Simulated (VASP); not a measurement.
# SiH4 on the (0 0 1) face of PtSe2, part 2 of 2

Aim: how strongly SiH4 binds to the (0 0 1) face of PtSe2, and how it shifts the vacuum level. The molecule starts over a top site, tilted. The start is a cell from a database of measured crystal structures.

VASP 6.6.1, plane waves and PAW; the level of theory is named at each step.

So far. Step 4 (The free molecule): The run ended after 8 ionic steps, 0.009 eV below its first step, once the forces on the free atoms met EDIFFG = -0.03. Step 4 (The free molecule): Energy at zero smearing: -19.08475 eV.

The database entry behind the starting cell has ideal inner coordinates that were not refined, so it need not match the best structure at ambient conditions.

## Step 6: Going on with the relaxation

The relaxation goes on from its last finished geometry.

The input, INCAR:

```
SYSTEM = SiH4Pt4Se8
PREC = Normal
ENCUT = 300
EDIFF = 1E-05
NELM = 120
ISMEAR = 0
SIGMA = 0.05
LREAL = Auto
ALGO = Fast
GGA = RP
NBANDS = 65
LASPH = .TRUE.
LORBIT = 11
LWAVE = .FALSE.
LCHARG = .FALSE.
NCORE = 4
IBRION = 1
NSW = 70
ISIF = 2
EDIFFG = -0.05
POTIM = 0.3
MAXMIX = 40
IDIPOL = 3
LDIPOL = .TRUE.
DIPOL = 0.5 0.5 0.464
ISYM = 0
```

The input, POSCAR:

```
SiH4Pt4Se8
1.0
    7.4480012092      0.0000000000      0.0000000000
   -3.7240006046      6.4501582546      0.0000000000
    0.0000000000      0.0000000000     22.8732000000
Se Pt H Si
8 4 4 1
Selective dynamics
Direct
    0.3333333300      0.1666666700      0.3471311400  F F F
    0.3333333300      0.6666666700      0.3471311400  F F F
    0.8333333300      0.1666666700      0.3471311400  F F F
    0.8333333300      0.6666666700      0.3471311400  F F F
    0.1665991091      0.3333547063      0.4640556945  T T T
    0.1665141014      0.8332613487      0.4640225829  T T T
    0.6667098831      0.3333728811      0.4640574215  T T T
    0.6667368602      0.8333388076      0.4636068654  T T T
    0.9997659509      0.9999555687      0.4054720392  T T T
    0.9999271185      0.4998898365      0.4056526064  T T T
    0.5000888053      0.0000604813      0.4056361532  T T T
    0.5001166903      0.5001829158      0.4056492049  T T T
    0.6100531013      0.8504578071      0.6199949104  T T T
    0.6555944426      0.8405045723      0.7257983202  T T T
    0.6973047027      0.6011849463      0.6615746325  T T T
    0.9555428210      0.9701401479      0.6606327696  T T T
    0.7291474516      0.8155838139      0.6670211857  T T T
```

The input, KPOINTS:

```
Automatic mesh
0
Gamma
3 3 1
0 0 0
```

The projector-augmented-wave data sets are Se, Pt, H and Si (PBE family, release 64).

Run with:

```sh
> mpirun -np 4 vasp_std
```

Elapsed: 21 s, on 4 MPI ranks of Intel Xeon 6975P-C (Granite Rapids), shared host; peak memory 0.73 GiB; 79 s of CPU time.

No atom moved by 0.005 Å in the relaxation.

This step gave:

```yaml
electronic_cycles: 26
electrons: 96
free_energy_toten: -71.4941 eV
fermi_energy: -2.613 eV
dipole_moment: 0, 0, 4.48e-4 e·Å
gap_on_the_k_mesh: 1.627 eV
least_direct_gap_on_the_k_mesh: 1.693 eV
```

The run ended after 2 ionic steps, 0.001 eV below its first step, once the forces on the free atoms met EDIFFG = -0.05.

## Step 7: Potential and states with the molecule

A static run like the clean slab's shows how the vacuum level shifts, by charge transfer, by any dipole of the adsorbate and by the slab's own rearrangement.

The input, INCAR:

```
SYSTEM = SiH4Pt4Se8
PREC = Normal
ENCUT = 300
EDIFF = 1E-06
NELM = 120
ISMEAR = 0
SIGMA = 0.05
LREAL = Auto
ALGO = Fast
GGA = RP
NBANDS = 86
LASPH = .TRUE.
LORBIT = 11
LWAVE = .FALSE.
LCHARG = .TRUE.
NCORE = 4
IDIPOL = 3
LDIPOL = .TRUE.
DIPOL = 0.5 0.5 0.482
LVHAR = .TRUE.
LVACPOTAV = .TRUE.
NEDOS = 1500
```

The input, POSCAR:

```
SiH4Pt4Se8
1.0
    7.4480012092      0.0000000000      0.0000000000
   -3.7240006046      6.4501582546      0.0000000000
    0.0000000000      0.0000000000     22.8732000000
Se Pt H Si
8 4 4 1
Direct
    0.3333333300      0.1666666700      0.3471311400
    0.3333333300      0.6666666700      0.3471311400
    0.8333333300      0.1666666700      0.3471311400
    0.8333333300      0.6666666700      0.3471311400
    0.1665914234      0.3333037361      0.4640662260
    0.1665103758      0.8332977087      0.4640364879
    0.6667022461      0.3333738943      0.4640817390
    0.6667656661      0.8333695934      0.4636942644
    0.9999448621      0.0000150769      0.4054736702
    0.9999528051      0.4999416577      0.4055989228
    0.4999968643      0.0000682617      0.4055663060
    0.5000262779      0.5000349911      0.4055711743
    0.6101269846      0.8504321883      0.6200697788
    0.6556395566      0.8404819701      0.7257544299
    0.6972804894      0.6012990601      0.6615831871
    0.9552563403      0.9699809745      0.6606426355
    0.7293242512      0.8156718635      0.6670445969
```

KPOINTS is that of step 6.

Run with:

```sh
> mpirun -np 4 vasp_std
```

It took 30 s on 4 MPI ranks; peak memory 0.71 GiB.

This step gave:

| Property | Result |
| --- | --- |
| electronic cycles | 28 |
| Fermi energy | -2.646 eV |
| dipole moment | 0, 0, -7.20e-5 e·Å |
| vacuum levels | 2.703, 2.703 eV |
| ionisation potentials of the upper and lower face | 5.580, 5.580 eV |
| electron affinities of the upper and lower face | 3.953, 3.953 eV |

The density of states has structure finer than the step of the table below, so its rows give means over 0.5 eV, whole bins alone (the curve runs from -12.0 to 9.52 eV). Peaks (eV: height): total -4.78: 50.1, -3.52: 37.2, -2.94: 56.8, 1.75: 54.9; Se s -4.78: 0.798, -3.44: 0.885, 1.75: 1.05, 6.34: 0.790; Se p -4.78: 11.3, -0.68: 11.1, -0.10: 11.5, 1.75: 17.2; Pt s -5.53: 4.26, -2.27: 1.82, 5.51: 3.10, 6.34: 4.02; Pt p -1.43: 1.97, -0.68: 2.10, 6.34: 1.78, 8.10: 2.01.

Means over bins of 0.084 eV. Density of states against energy, zero at the valence-band top; means over each step; 7 of 9 lines; values in states/eV/cell:

```csv
energy (eV),total,Se s,Se p,Pt s,Pt p,Pt d,H s
-8.5,0,0,0,0,0,0,0
-8.0,3.23,2.9e-5,1.1e-4,1.2e-5,0,0,0.633
-7.5,0.746,4.8e-6,2.4e-5,4.8e-6,0,0,0.146
-7.0,0,0,0,0,0,0,0
-6.5,0,0,0,0,0,0,0
-6.0,1.33,0.0148,0.338,0.254,5.8e-6,0.250,0
-5.5,7.10,0.142,1.82,1.22,0.0476,1.48,2.2e-5
-5.0,16.4,0.195,3.69,0.577,0.248,7.60,5.3e-4
-4.5,16.4,0.289,3.78,0.489,0.250,7.85,7.0e-4
-4.0,9.22,0.136,2.08,0.344,0.266,3.90,0.00169
-3.5,20.7,0.400,4.37,0.330,0.659,9.97,0.00851
-3.0,18.8,0.0104,0.573,0.0168,0.0858,5.20,3.82
-2.5,6.33,0.0921,0.503,0.276,0.0692,4.48,0.00884
-2.0,18.8,0.271,2.72,0.879,0.499,11.2,0.00257
-1.5,10.3,0.133,3.62,0.0551,0.728,2.78,0.00228
-1.0,7.50,0.0450,2.64,0.0137,0.575,2.38,4.6e-4
-0.5,13.1,0.0390,4.89,0.0248,0.740,3.73,0.00330
0.0,9.21,0.00359,4.58,7.4e-5,0.566,1.36,0.00175
0.5,0,0,0,0,0,0,0
1.0,0,0,0,0,0,0,0
1.5,8.90,0.228,2.69,0.0154,0.0837,2.92,7.6e-4
2.0,11.7,0.290,3.83,0.0152,0.0409,3.91,0.00110
2.5,10.4,0.0942,4.22,0.00783,0.0178,3.34,2.1e-4
3.0,0.897,0,0.411,0,0,0.277,0
3.5,0,0,0,0,0,0,0
4.0,0.338,0.0163,0.00116,0.0120,0,4.8e-4,7.5e-4
4.5,3.24,0.0773,0.138,0.324,0.00308,0.0752,0.0249
5.0,6.52,0.125,0.269,0.588,0.153,0.0582,0.0932
5.5,17.8,0.210,1.00,1.40,0.177,0.172,0.381
6.0,11.4,0.161,0.624,0.677,0.181,0.109,0.150
6.5,15.6,0.305,0.954,1.11,0.535,0.216,0.103
7.0,15.4,0.381,0.551,0.268,0.554,0.135,0.0915
7.5,13.7,0.164,0.460,0.147,0.447,0.106,0.0774
8.0,17.5,0.308,0.716,0.0589,1.03,0.198,0.105
8.5,16.5,0.151,0.467,0.0443,0.795,0.193,0.164
9.0,1.29,0.00586,0.0186,0.00165,0.0253,0.0101,0.0216
```

Zero at the Fermi level. The planar average of the electrostatic potential by height:

height (Å), planar average of the electrostatic potential (eV) and a bar from the least value:
```
      0.0        5.4 ##############################
      0.5        5.4 ##############################
      1.0        5.4 ##############################
      1.5        5.4 ##############################
      2.0        5.4 ##############################
      2.5        5.4 ##############################
      3.0        5.4 ##############################
      3.5        5.4 ##############################
      4.0        5.4 ##############################
      4.5        5.3 ##############################
      5.0        5.3 ##############################
      5.5        5.3 ##############################
      6.0        5.2 ##############################
      6.5        4.7 #############################
      7.0        2.7 #########################
      7.5       -4.7 ###########
      8.0       -7.5 ######
      8.5       -8.2 ####
      9.0      -10.2 #
      9.5      -10.5 
     10.0       -8.2 ####
     10.5       -7.6 ######
     11.0       -5.3 ##########
     11.5        2.2 ########################
     12.0        4.6 #############################
     12.5        5.1 ##############################
     13.0        5.3 ##############################
     13.5        5.2 ##############################
     14.0        4.8 #############################
     14.5        4.1 ############################
     15.0        1.7 #######################
     15.5        1.9 #######################
     16.0        4.2 ############################
     16.5        4.7 #############################
     17.0        5.1 ##############################
     17.5        5.3 ##############################
     18.0        5.3 ##############################
     18.5        5.3 ##############################
     19.0        5.4 ##############################
     19.5        5.4 ##############################
     20.0        5.4 ##############################
     20.5        5.4 ##############################
     21.0        5.4 ##############################
     21.5        5.4 ##############################
     22.0        5.4 ##############################
     22.5        5.4 ##############################
```

Density of states in the PAW spheres, an atom over height of the layer and energy from the Fermi level.

Values in states/eV, 22 rows by 7 columns, each cell a mean:
```
0.00 0.00 0.00 0.00 0.00 0.00 0.00
0.02 0.00 0.02 0.00 0.00 0.00 0.00
0.85 0.68 0.85 0.00 0.00 0.00 0.00
0.58 1.22 0.58 0.00 0.00 0.00 0.00
0.50 1.04 0.50 0.00 0.00 0.00 0.00
0.45 0.98 0.45 0.00 0.00 0.00 0.00
0.26 0.68 0.26 0.00 0.00 0.00 0.00
0.44 3.92 0.44 0.00 0.00 0.00 0.00
0.07 1.18 0.07 0.00 0.00 0.00 0.00
0.08 1.42 0.08 1.21 1.24 2.58 1.23
0.36 2.03 0.36 0.02 0.01 0.03 0.01
0.53 2.11 0.53 0.00 0.00 0.00 0.00
0.29 1.15 0.29 0.00 0.00 0.00 0.00
0.50 1.96 0.50 0.00 0.00 0.00 0.00
0.67 2.99 0.67 0.00 0.00 0.00 0.00
0.28 0.90 0.28 0.00 0.00 0.00 0.00
0.19 0.53 0.19 0.00 0.00 0.00 0.00
0.05 0.15 0.05 0.00 0.00 0.00 0.00
0.00 0.00 0.00 0.00 0.00 0.00 0.00
0.00 0.00 0.00 0.00 0.00 0.00 0.00
0.00 0.00 0.00 0.00 0.00 0.00 0.00
0.00 0.00 0.00 0.03 0.03 0.24 0.03
```
Columns: height of the layer (Å) from 7.9 to 16.6 (not evenly spaced); rows upwards: energy from the Fermi level (eV) from -7.9 to 0.5.

Electrostatic potential energy in the ca plane at fractional y = 0.833, with atoms of Se and H and Si within 0.2 Å of it. With pseudopotentials it is smooth inside the atoms' cores, unlike the true potential.

Ten even steps from '0' (-43 eV) to '9' (3 eV), each cell a mean:
```
99888877899999999999999999999999999999999999
99878877899999999999999999999999999999999999
99888888889999999999987678999999999999999999
99999988887789999999862016899999999999999999
99999998741268999999830004899999999999999999
99999998400017999999830004779999999999999999
99999998303107999998762026558999999999999999
99999998500028999997467678768999999999999999
99999998852379999998679999999999999999999999
99988888888899999999999999999999999999999999
99888877899999999999999999999999999999999999
99878877899999999999999999999999999999999999
99888888889999999999999999999999999999999999
99999988887789999999999999999999999999999999
99999998741268999999999999999999999999999999
99999998500017999999999999999999999999999999
99999998303107999999999999999999999999999999
99999998500028999999999999999999999999999999
99999998852368999999999999999999999999999999
99988888888899999999999999999999999999999999
```
Columns run along c (16.0 Å, from fractional 0.30 to 1.00 of the cell; values clipped at the 3rd and 97th percentile), rows up along a (7.4 Å). Atoms in or near the plane, at fractional coordinates: Se at (0.46, 0.17), Se at (0.46, 0.67), H at (0.62, 0.61), H at (0.73, 0.66), Si at (0.67, 0.73).

Valence density in the ca plane at fractional y = 0.833, with atoms of Se and H and Si within 0.2 Å of it. It is the smooth field of the valence electrons, not physical close to the nuclei.

Values in units of 1e-1 e/Å³, 11 rows by 16 columns, each cell a mean:
```
1.8 4.7 5.0 2.3 0.6 0.1 0.0 0.5 1.3 0.4 0.0 0.0 0.0 0.0 0.0 0.0
1.4 3.6 3.9 2.8 1.2 0.2 0.1 1.2 3.6 1.2 0.1 0.0 0.0 0.0 0.0 0.0
0.4 1.0 2.2 6.3 5.3 0.6 0.2 2.2 1.4 3.8 0.9 0.0 0.0 0.0 0.0 0.0
0.2 0.4 2.0 4.5 6.2 1.1 0.7 6.8 3.9 9.6 3.0 0.1 0.0 0.0 0.0 0.0
0.4 1.0 2.2 6.4 5.5 0.7 0.8 7.6 2.7 3.3 1.2 0.0 0.0 0.0 0.0 0.0
1.3 3.4 3.9 3.0 1.4 0.2 0.2 0.9 0.4 0.3 0.1 0.0 0.0 0.0 0.0 0.0
1.8 4.7 5.0 2.3 0.6 0.1 0.0 0.1 0.0 0.0 0.0 0.0 0.0 0.0 0.0 0.0
0.8 2.1 2.7 4.5 3.0 0.4 0.0 0.0 0.0 0.0 0.0 0.0 0.0 0.0 0.0 0.0
0.2 0.5 2.0 5.7 6.3 1.0 0.0 0.0 0.0 0.0 0.0 0.0 0.0 0.0 0.0 0.0
0.2 0.5 2.0 5.6 6.3 1.0 0.0 0.0 0.0 0.0 0.0 0.0 0.0 0.0 0.0 0.0
0.8 1.9 2.7 4.8 3.2 0.4 0.0 0.1 0.2 0.1 0.0 0.0 0.0 0.0 0.0 0.0
```
Columns run along c (16.0 Å, from fractional 0.30 to 1.00 of the cell), rows up along a (7.4 Å). Atoms in or near the plane, at fractional coordinates: Se at (0.46, 0.17), Se at (0.46, 0.67), H at (0.62, 0.61), H at (0.73, 0.66), Si at (0.67, 0.73).

The map of layer states is cut here 0.5 eV above the Fermi level, so it leaves out the states above that.

At the end the adsorbate's closest contact with the slab is H-Se at 3.61 Å, nearly straight above the slab's atom, and its lowest atom lies 3.57 Å above the highest atom of the slab.

The vacuum level lies 5.58 eV above the highest filled level at the upper face; both faces agree, as the slab has next to no dipole.

The program found no field-free point at its default tolerance, but its printed level agrees with the flat part of the planar average.

## Step 8: Putting the energies together

This step: slab, RPBE; plane waves and PAW (VASP 6.6.1).

This step runs nothing: it gathers the runs above.

This step gave:

```
adsorption energy                                        : -0.003430 eV
highest filled level below the vacuum, with the molecule : 5.580 eV
shortest molecule-surface distance                       : 3.611 Å
nearest pair                                             : H-Se
change of that level's depth                             : 6.00e-4 eV
ionisation potential at the upper face                   : 5.579 eV
```

Adsorption energy = -71.494 eV (slab with the molecule) less -52.406 eV (clean slab) less -19.085 eV (free molecule), all at zero smearing; the cell's area is 48.0 Å².

## Step 9: Slab, other settings: NBANDS = 49

This step: RPBE; plane waves and PAW (Se, Pt, H, Si) (VASP 6.6.1).

The run is repeated with some settings moved, to see what they change.

Changes to INCAR since step 7:

```diff
@@ -10,3 +10,3 @@
 GGA = RP
-NBANDS = 86
+NBANDS = 49
 LASPH = .TRUE.
@@ -14,3 +14,3 @@
 LWAVE = .FALSE.
-LCHARG = .TRUE.
+LCHARG = .FALSE.
 NCORE = 4
@@ -21,2 +21 @@
 LVACPOTAV = .TRUE.
-NEDOS = 1500
```

The input, POSCAR:

```
SiH4Pt4Se8
1.0
    7.4480012092      0.0000000000      0.0000000000
   -3.7240006046      6.4501582546      0.0000000000
    0.0000000000      0.0000000000     22.8732000000
Se Pt H Si
8 4 4 1
Selective dynamics
Direct
    0.3333333300      0.1666666700      0.3471311400  F F F
    0.3333333300      0.6666666700      0.3471311400  F F F
    0.8333333300      0.1666666700      0.3471311400  F F F
    0.8333333300      0.6666666700      0.3471311400  F F F
    0.1665914234      0.3333037361      0.4640662260  T T T
    0.1665103758      0.8332977087      0.4640364879  T T T
    0.6667022461      0.3333738943      0.4640817390  T T T
    0.6667656661      0.8333695934      0.4636942644  T T T
    0.9999448621      0.0000150769      0.4054736702  T T T
    0.9999528051      0.4999416577      0.4055989228  T T T
    0.4999968643      0.0000682617      0.4055663060  T T T
    0.5000262779      0.5000349911      0.4055711743  T T T
    0.6101269846      0.8504321883      0.6200697788  T T T
    0.6556395566      0.8404819701      0.7257544299  T T T
    0.6972804894      0.6012990601      0.6615831871  T T T
    0.9552563403      0.9699809745      0.6606426355  T T T
    0.7293242512      0.8156718635      0.6670445969  T T T
```

KPOINTS is that of step 7.

Run with:

```sh
> mpirun -np 4 vasp_std
```

Run time: 17 s. Hardware: 4 MPI ranks; peak memory 0.71 GiB; 68 s of CPU time.

Numbers from this step:

```yaml
electronic_cycles: 25
fermi_energy: -2.609 eV
dipole_moment: 0, 0, -4.60e-5 e·Å
vacuum_levels: 2.703, 2.702 eV
gap_on_the_k_mesh: 1.690 eV
least_direct_gap_on_the_k_mesh: 1.756 eV
```

Settings moved on purpose: NBANDS = 49.

The two runs compared:

```
                    quantity  this run  the run it repeats  difference
energy at zero smearing (eV)   -71.494             -71.494      3.4e-7
    free energy (TOTEN) (eV)   -71.494             -71.494      3.4e-7
           Fermi energy (eV)   -2.6093             -2.6455      0.0362
      gap on the k-mesh (eV)    1.6903              1.6273      0.0630
           electronic cycles        25                  28          -3
```

One result that differs is the gap on the k-mesh, 1.69 eV against 1.63 eV.

The energy stays within 0.1 meV an atom.

## Step 10: What came out

| Property | Result |
| --- | --- |
| adsorption energy | -0.00343 eV |
| shortest molecule-surface distance | 3.61 Å |
| nearest pair | H-Se |
| highest filled level below the vacuum, with the molecule | 5.58 eV |
| change of that level's depth | 6.0e-4 eV |

What this shows: SiH4 binds by 0.00 eV, with H-Se at 3.61 Å as the closest contact, and the energy to take an electron out through the upper face rises by 0.00 eV. At the end the adsorbate's closest contact with the slab is H-Se at 3.61 Å, nearly straight above the slab's atom, and its lowest atom lies 3.57 Å above the highest atom of the slab. The most stretched bond, H-Si, goes from 1.50 Å in the free molecule to 1.50 Å, so the molecule stays whole. The closest contact is 2.39 times the sum of the covalent radii, too long for a chemical bond. All runs with the molecule are without spin. The energy includes any attraction or repulsion between the molecule and its images. The functional lacks long-range dispersion, so weak binding is likely underestimated. The energy holds no zero-point or thermal part and belongs to this coverage, this thin slab and the geometry reached, which no test shows to be a minimum. Semilocal band edges put the ionisation potential too low and the gap too small. Spin-orbit coupling is left out, which matters for the heavy elements here. The cell in the plane was kept as given and was not relaxed here. The slab has a gap, so the level below the vacuum is counted from the highest filled level. The slab is a single thin layer, with no crystal below it.

[Lines on the potential files, build, host, timing and source positions are cut from VASP's logs without a mark.]

[Logs are printed without paths, hosts, clocks, repeated set-up lines and the standing remarks that a program may print on its own settings, such as how far it seeks lower states.]

[Hosts, paths, dates, database ids (printed as entryN), source tags and the programs' standing remarks are cut or masked in the printed files.]

[Runs that stopped without an error message from VASP are left out.]

[In band tables of VASP the shares of atoms and orbitals are scaled to a sum of 1 inside the atoms' spheres.]
